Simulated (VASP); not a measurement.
# Re2C (P6_3/mmc) in VASP: further runs

The runs below take Re2C through single point, with r2SCAN.

Program: VASP 6.6.1. These are calculated values, not measurements. Logs are shortened: lines on timing, memory, paths and dates and some standing lists are left out, and cuts for length are marked.

### Step 1. The cell of the first run

The structure is hexagonal, space group P6_3/mmc (No. 194). The conventional cell has a = 2.908 Å, b = 2.908 Å, c = 9.997 Å, α = 90.00°, β = 90.00°, γ = 120.00°. Re (site symmetry 3m) has 3 C at 2.20 Å and 10 Re at 2.74 to 2.91 Å within 3.0 Å. C (site symmetry -6m2) has 6 Re at 2.20 Å and 6 C at 2.91 Å within 3.0 Å.

### Step 2. Single point, r2SCAN (12.20 Å³/atom)

POSCAR reads:

```
Re2C
1.0
    2.9081308173      0.0000000000      0.0000000000
   -1.4540654086      2.5185151653      0.0000000000
    0.0000000000      0.0000000000      9.9966727081
Re C
4 2
Direct
    0.3333333333      0.6666666667      0.6085238092
    0.6666666667      0.3333333333      0.1085238092
    0.6666666667      0.3333333333      0.3914761908
    0.3333333333      0.6666666667      0.8914761908
    0.3333333333      0.6666666667      0.2500000000
    0.6666666667      0.3333333333      0.7500000000
```

INCAR.step1 reads:

```
  ALGO = Normal
  EDIFF = 1E-4
  ENCUT = 520
  GGA = PE
  ISMEAR = 0
  LASPH = T
  LCHARG = F
  LREAL = F
  LWAVE = T
  NBANDS = 27
  NELM = 80
  PREC = Accurate
  SIGMA = 0.1
```

INCAR.step2 reads:

```
  ALGO = Normal
  EDIFF = 1E-6
  ENCUT = 520
  ISIF = 2
  ISMEAR = 0
  ISTART = 1
  LASPH = T
  LCHARG = F
  LMIXTAU = T
  LREAL = F
  LWAVE = F
  METAGGA = R2SCAN
  NBANDS = 27
  NELM = 80
  PREC = Accurate
  SIGMA = 0.1
```

KPOINTS reads:

```
k-points
0
Gamma
  12 12 4
```

Potentials or basis: VASP PAW PBE potentials, release 64 (Re, C).

Launch:

```sh
$ cat potpaw_PBE.64/Re/POTCAR potpaw_PBE.64/C/POTCAR > POTCAR
$ cp INCAR.step1 INCAR
$ mpirun -np 1 vasp_std > vasp.out
$ cp INCAR.step2 INCAR
$ mpirun -np 1 vasp_std > vasp.out
```

OUTCAR:

```text
EDIFF = 1E-6
   ENCUT = 520
   ISIF = 2
   ISMEAR = 0
   ISTART = 1
   LASPH = T
   LREAL = F
   METAGGA = R2SCAN
   NELM = 80
   PREC = Accurate

 ion  position               nearest neighbor table
   1  0.333  0.667  0.609-   6 2.20   6 2.20   6 2.20   3 2.74   3 2.74   3 2.74   4 2.83
   2  0.667  0.333  0.109-   5 2.20   5 2.20   5 2.20   4 2.74   4 2.74   4 2.74   3 2.83
   3  0.667  0.333  0.391-   5 2.20   5 2.20   5 2.20   1 2.74   1 2.74   1 2.74   2 2.83
   4  0.333  0.667  0.891-   6 2.20   6 2.20   6 2.20   2 2.74   2 2.74   2 2.74   1 2.83
   5  0.333  0.667  0.250-   2 2.20   3 2.20   2 2.20   3 2.20   2 2.20   3 2.20
   6  0.667  0.333  0.750-   1 2.20   4 2.20   1 2.20   4 2.20   1 2.20   4 2.20

  LATTYP: Found a hexagonal cell.
 ALAT       =     2.9081308173
 C/A-ratio  =     3.4374907238

  Lattice vectors:

 A1 = (   2.9081308173,   0.0000000000,   0.0000000000)
 A2 = (  -1.4540654086,   2.5185151653,   0.0000000000)
 A3 = (   0.0000000000,   0.0000000000,   9.9966727081)

Analysis of symmetry for initial positions (statically):
=====================================================================
 Subroutine PRICEL returns:
 Original cell was already a primitive cell.

 Routine SETGRP: Setting up the symmetry group for a
 hexagonal supercell.

 Subroutine GETGRP returns: Found 24 space group operations
 (whereof 12 operations were pure point group operations)
 out of a pool of 24 trial point group operations.

The static configuration has the point symmetry D_3d.
 The point group associated with its full space group is D_6h.

Analysis of symmetry for dynamics (positions and initial velocities):
=====================================================================
 Subroutine PRICEL returns:
 Original cell was already a primitive cell.

 Routine SETGRP: Setting up the symmetry group for a
 hexagonal supercell.

 Subroutine GETGRP returns: Found 24 space group operations
 (whereof 12 operations were pure point group operations)
 out of a pool of 24 trial point group operations.

The dynamic configuration has the point symmetry D_3d.
 The point group associated with its full space group is D_6h.

 Subroutine INISYM returns: Found 24 space group operations
 (whereof 12 operations are pure point group operations),
 and found     1 'primitive' translations

----------------------------------------------------------------------------------------

                                     Primitive cell

  volume of cell :      73.2173

  direct lattice vectors                    reciprocal lattice vectors
     2.908130817  0.000000000  0.000000000     0.343863486  0.198529676  0.000000000
    -1.454065409  2.518515165  0.000000000     0.000000000  0.397059352  0.000000000
     0.000000000  0.000000000  9.996672708     0.000000000  0.000000000  0.100033284

  length of vectors
     2.908130817  2.908130817  9.996672708     0.397059352  0.397059352  0.100033284

  position of ions in fractional coordinates (direct lattice)
     0.333333333  0.666666667  0.608523809
     0.666666667  0.333333333  0.108523809
     0.666666667  0.333333333  0.391476191
     0.333333333  0.666666667  0.891476191
     0.333333333  0.666666667  0.250000000
     0.666666667  0.333333333  0.750000000

  ion indices of the primitive-cell ions
   primitive index   ion index
                 1           1
                 2           2
                 3           3
                 4           4
                 5           5
                 6           6

----------------------------------------------------------------------------------------

 KPOINTS: k-points

Automatic generation of k-mesh.
 Grid dimensions read from file:
 generate k-points for:   12   12    4

 Generating k-lattice:

  Cartesian coordinates                     Fractional coordinates (reciprocal lattice)
     0.028655290  0.016544140  0.000000000     0.083333333  0.000000000  0.000000000
     0.000000000  0.033088279  0.000000000     0.000000000  0.083333333  0.000000000
     0.000000000  0.000000000  0.025008321     0.000000000  0.000000000  0.250000000

  Length of vectors
     0.033088279  0.033088279  0.025008321

  Shift w.r.t. Gamma in fractional coordinates (k-lattice)
     0.000000000  0.000000000  0.000000000

 Subroutine IBZKPT returns following result:
 ===========================================

 Found     57 irreducible k-points:

 Following reciprocal coordinates:
            Coordinates               Weight
  0.000000  0.000000  0.000000      1.000000
  0.083333  0.000000  0.000000      6.000000
  0.166667  0.000000  0.000000      6.000000
  0.250000  0.000000  0.000000      6.000000
  0.333333  0.000000  0.000000      6.000000
  0.416667 -0.000000  0.000000      6.000000
[... 16 lines left out ...]
  0.250000  0.000000  0.250000     12.000000
  0.333333  0.000000  0.250000     12.000000
 [... further k-points ...]
   k-points           NKPTS =     57   k-points in BZ     NKDIM =     57   number of bands    NBANDS=     27
   number of dos      NEDOS =    301   number of ions     NIONS =      6
   total plane-waves  NPLWV =  46080
   dimension x,y,z NGX =    24 NGY =   24 NGZ =   80
   dimension x,y,z NGXF=    48 NGYF=   48 NGZF=  160
   ions per type =               4   2
   NGX,Y,Z   is equivalent  to a cutoff of  13.72, 13.72, 13.30 a.u.
   NGXF,Y,Z  is equivalent  to a cutoff of  27.44, 27.44, 26.61 a.u.
 SYSTEM =  unknown system
   PREC   = accura    normal or accurate (medium, high low for compatibility)
   ISTART =      1    job   : 0-new  1-cont  2-samecut
   ICHARG =      0    charge: 1-file 2-atom 10-const
   ISPIN  =      1    spin polarized calculation?
   LNONCOLLINEAR =      F non collinear calculations
   LSORBIT =      F    spin-orbit coupling
   LASPH  =      T    aspherical Exc in radial PAW
   ENCUT  =  520.0 eV  38.22 Ry    6.18 a.u.   5.41  5.41 18.59*2*pi/ulx,y,z
   NELM   =     80;   NELMIN=  2; NELMDL=  0     # of ELM steps
   EDIFF  = 0.1E-05   stopping-criterion for ELM
   LREAL  =      F    real-space projection
   EDIFFG = 0.1E-04   stopping-criterion for IOM
   NSW    =      0    number of steps for IOM
   IBRION =     -1    ionic relax: 0-MD 1-quasi-New 2-CG
   NFREE  =      0    steps in history (QN), initial steepest desc. (CG)
   ISIF   =      2    stress and relaxation
   ISYM   =      2    0-nonsym 1-usesym 2-fastsym
   POTIM  = 0.5000    time-step for ionic-motion
   TEBEG  =    0.0;   TEEND  =   0.0 temperature during run
   PSTRESS=    0.0 pullay stress
   NELECT =      36.0000    total number of electrons
   NUPDOWN=      -1.0000    fix difference up-down
   EMIN   =  10.00;   EMAX   =-10.00  energy-range for DOS
   EFERMI =   0.00;   METHOD = LEGACY
   ISMEAR =     0;   SIGMA  =   0.10  broadening in eV -4-tet -1-fermi 0-gaus
   EFERMI_NEDOS =   21; number of points for ismear=-14 and -15
   IALGO  =     38    algorithm
   IMIX   =      4    mixing-type and parameters
     AMIX     =   0.40;   BMIX     =  1.00
     AMIX_MAG =   1.60;   BMIX_MAG =  1.00
  volume/ion in A,a.u.               =      12.20        82.35
  Fermi-wavevector in a.u.,A,eV,Ry     =   1.292124  2.441761 22.716090  1.669586
  Thomas-Fermi vector in A             =   2.423852
   LORBIT       =      0    0 simple, 1 ext, 2 COOP (PROOUT), +10 PAW based schemes
   METAGGA = R2SCAN    functional components
   LHFCALC =     F    Hartree Fock is set to
   AEXX    =    0.0000 exact exchange contribution
   IVDW    =     0    specifies the selected vdW correction
   LEPSILON=     F    determine dielectric tensor
   LRPA    =     F    only Hartree local field effects (RPA)
 non-spin polarized calculation
 Gauss-broadening in eV      SIGMA  =   0.10
  energy-cutoff  :      520.00
  volume of cell :       73.22
 maximum number of plane-waves:      2029
 NGX is ok and might be reduce to    24
   NGX = 11   NGY = 11   NGZ = 37

 number of electron      36.0000001 magnetization

 Free energy of the ion-electron system (eV)
  ---------------------------------------------------
  ext. energy  EPLUGINS =         0.00000000
  ---------------------------------------------------
  free energy    TOTEN  =      -229.78569521 eV

  energy without entropy =     -229.78158670  energy(sigma->0) =     -229.78364096

 E-fermi :   7.9445     XC(G=0): -14.6054

 val. band max:        7.8738974307   @ k =   0.2500   0.1667   0.0000
 cond. band min:       7.9576296034   @ k =   0.2500   0.2500   0.2500
 fundamental gap:      0.0837321727
 Fermi energy:         7.9445070188

 k-point     1 :       0.0000    0.0000    0.0000
  band No.  band energies     occupation
      1      -6.8988      2.00000
      2      -6.3026      2.00000
      3      -1.7151      2.00000
      4      -0.3335      2.00000
      5       2.1654      2.00000
      6       2.4124      2.00000
[... 19 lines left out ...]
     26      10.3701      0.00000
     27      12.2861      0.00000

 k-point     2 :       0.0833    0.0000    0.0000
  band No.  band energies     occupation
      1      -6.7484      2.00000
      2      -6.1993      2.00000
      3      -1.4631      2.00000
      4      -0.1229      2.00000
      5       2.2310      2.00000
      6       2.3108      2.00000
[... 19 lines left out ...]
     26      11.0821      0.00000
     27      12.1816      0.00000

 k-point     3 :       0.1667    0.0000    0.0000
  band No.  band energies     occupation
      1      -6.3307      2.00000
      2      -5.9135      2.00000
      3      -0.7610      2.00000
      4       0.4212      2.00000
      5       1.6215      2.00000
      6       2.6309      2.00000
[... 594 lines left out ...]
      1      -5.7095      2.00000
      2      -5.5446      2.00000
      3       0.2185      2.00000
      4       0.5598      2.00000
      5       1.3148      2.00000
      6       2.1947      2.00000
[... 19 lines left out ...]
     26      12.4283      0.00000
     27      12.6000      0.00000

 k-point    24 :       0.3333    0.0000    0.2500
  band No.  band energies     occupation
      1      -5.1294      2.00000
      2      -5.0742      2.00000
      3       0.1699      2.00000
      4       0.6951      2.00000
      5       1.1884      2.00000
      6       1.5003      2.00000
[... 19 lines left out ...]
     26      12.3772      0.00000
     27      13.2478      0.00000

 [... further k-points ...]

------------------------ aborting loop because EDIFF is reached ----------------------------------------

  FORCE on cell =-STRESS in cart. coord.  units (eV):
  Direction    XX          YY          ZZ          XY          YZ          ZX
  --------------------------------------------------------------------------------------
  -------------------------------------------------------------------------------------
  Total       -9.3218685     -9.3218685     -9.1945568     -0.0000000      0.0000000      0.0000000
  in kB     -203.9856286   -203.9856286   -201.1997327     -0.0000000      0.0000000      0.0000000
  external PRESSURE =    -203.0569966 kB  Pullay stress =       0.0000000 kB

 VOLUME and BASIS-vectors are now :
 -----------------------------------------------------------------------------
  energy-cutoff  :      520.00
  volume of cell :       73.22
      direct lattice vectors                 reciprocal lattice vectors
     2.908130817  0.000000000  0.000000000     0.343863486  0.198529676  0.000000000
    -1.454065409  2.518515165  0.000000000     0.000000000  0.397059352  0.000000000
     0.000000000  0.000000000  9.996672708     0.000000000  0.000000000  0.100033284

 POSITION                                       TOTAL-FORCE (eV/Angst)
 -----------------------------------------------------------------------------------
     -0.00000      1.67901      6.08321        -0.000000      0.000000     -0.134175
      1.45407      0.83951      1.08488         0.000000     -0.000000     -0.134175
      1.45407      0.83951      3.91346         0.000000     -0.000000      0.134175
     -0.00000      1.67901      8.91180        -0.000000      0.000000      0.134175
     -0.00000      1.67901      2.49917         0.000000     -0.000000      0.000000
      1.45407      0.83951      7.49750        -0.000000     -0.000000      0.000000
 -----------------------------------------------------------------------------------
    total drift:                                0.000000     -0.000000      0.000000

  FREE ENERGIE OF THE ION-ELECTRON SYSTEM (eV)
  ---------------------------------------------------
  free  energy   TOTEN  =      -229.7856952110 eV

  energy  without entropy=     -229.7815867012  energy(sigma->0) =     -229.78364096
```

It took 6.2 min on 1 thread of AMD EPYC 9R45 (Zen 5), shared host; peak memory 0.25 GiB.

Results:

```yaml
Free_energy: -229.7857 eV
Pressure: -20.3 GPa
Largest_force: 0.134 eV/Å
Band_gap_on_the_k_mesh: zero (bands 18 and 19 overlap by 2.99 eV)
```

Forces on the atoms (eV/Å):
```
Re   0.000  0.000 -0.134
Re   0.000  0.000 -0.134
Re   0.000  0.000  0.134
Re   0.000  0.000  0.134
C    0.000  0.000  0.000
C    0.000  0.000  0.000
```

Caveat: the cell stands under tension; the PAW data sets were made with another functional, which shifts forces and pressure a little; spin-orbit coupling is left out, which moves the levels of the heavy elements.

[end of part 1 of 2]
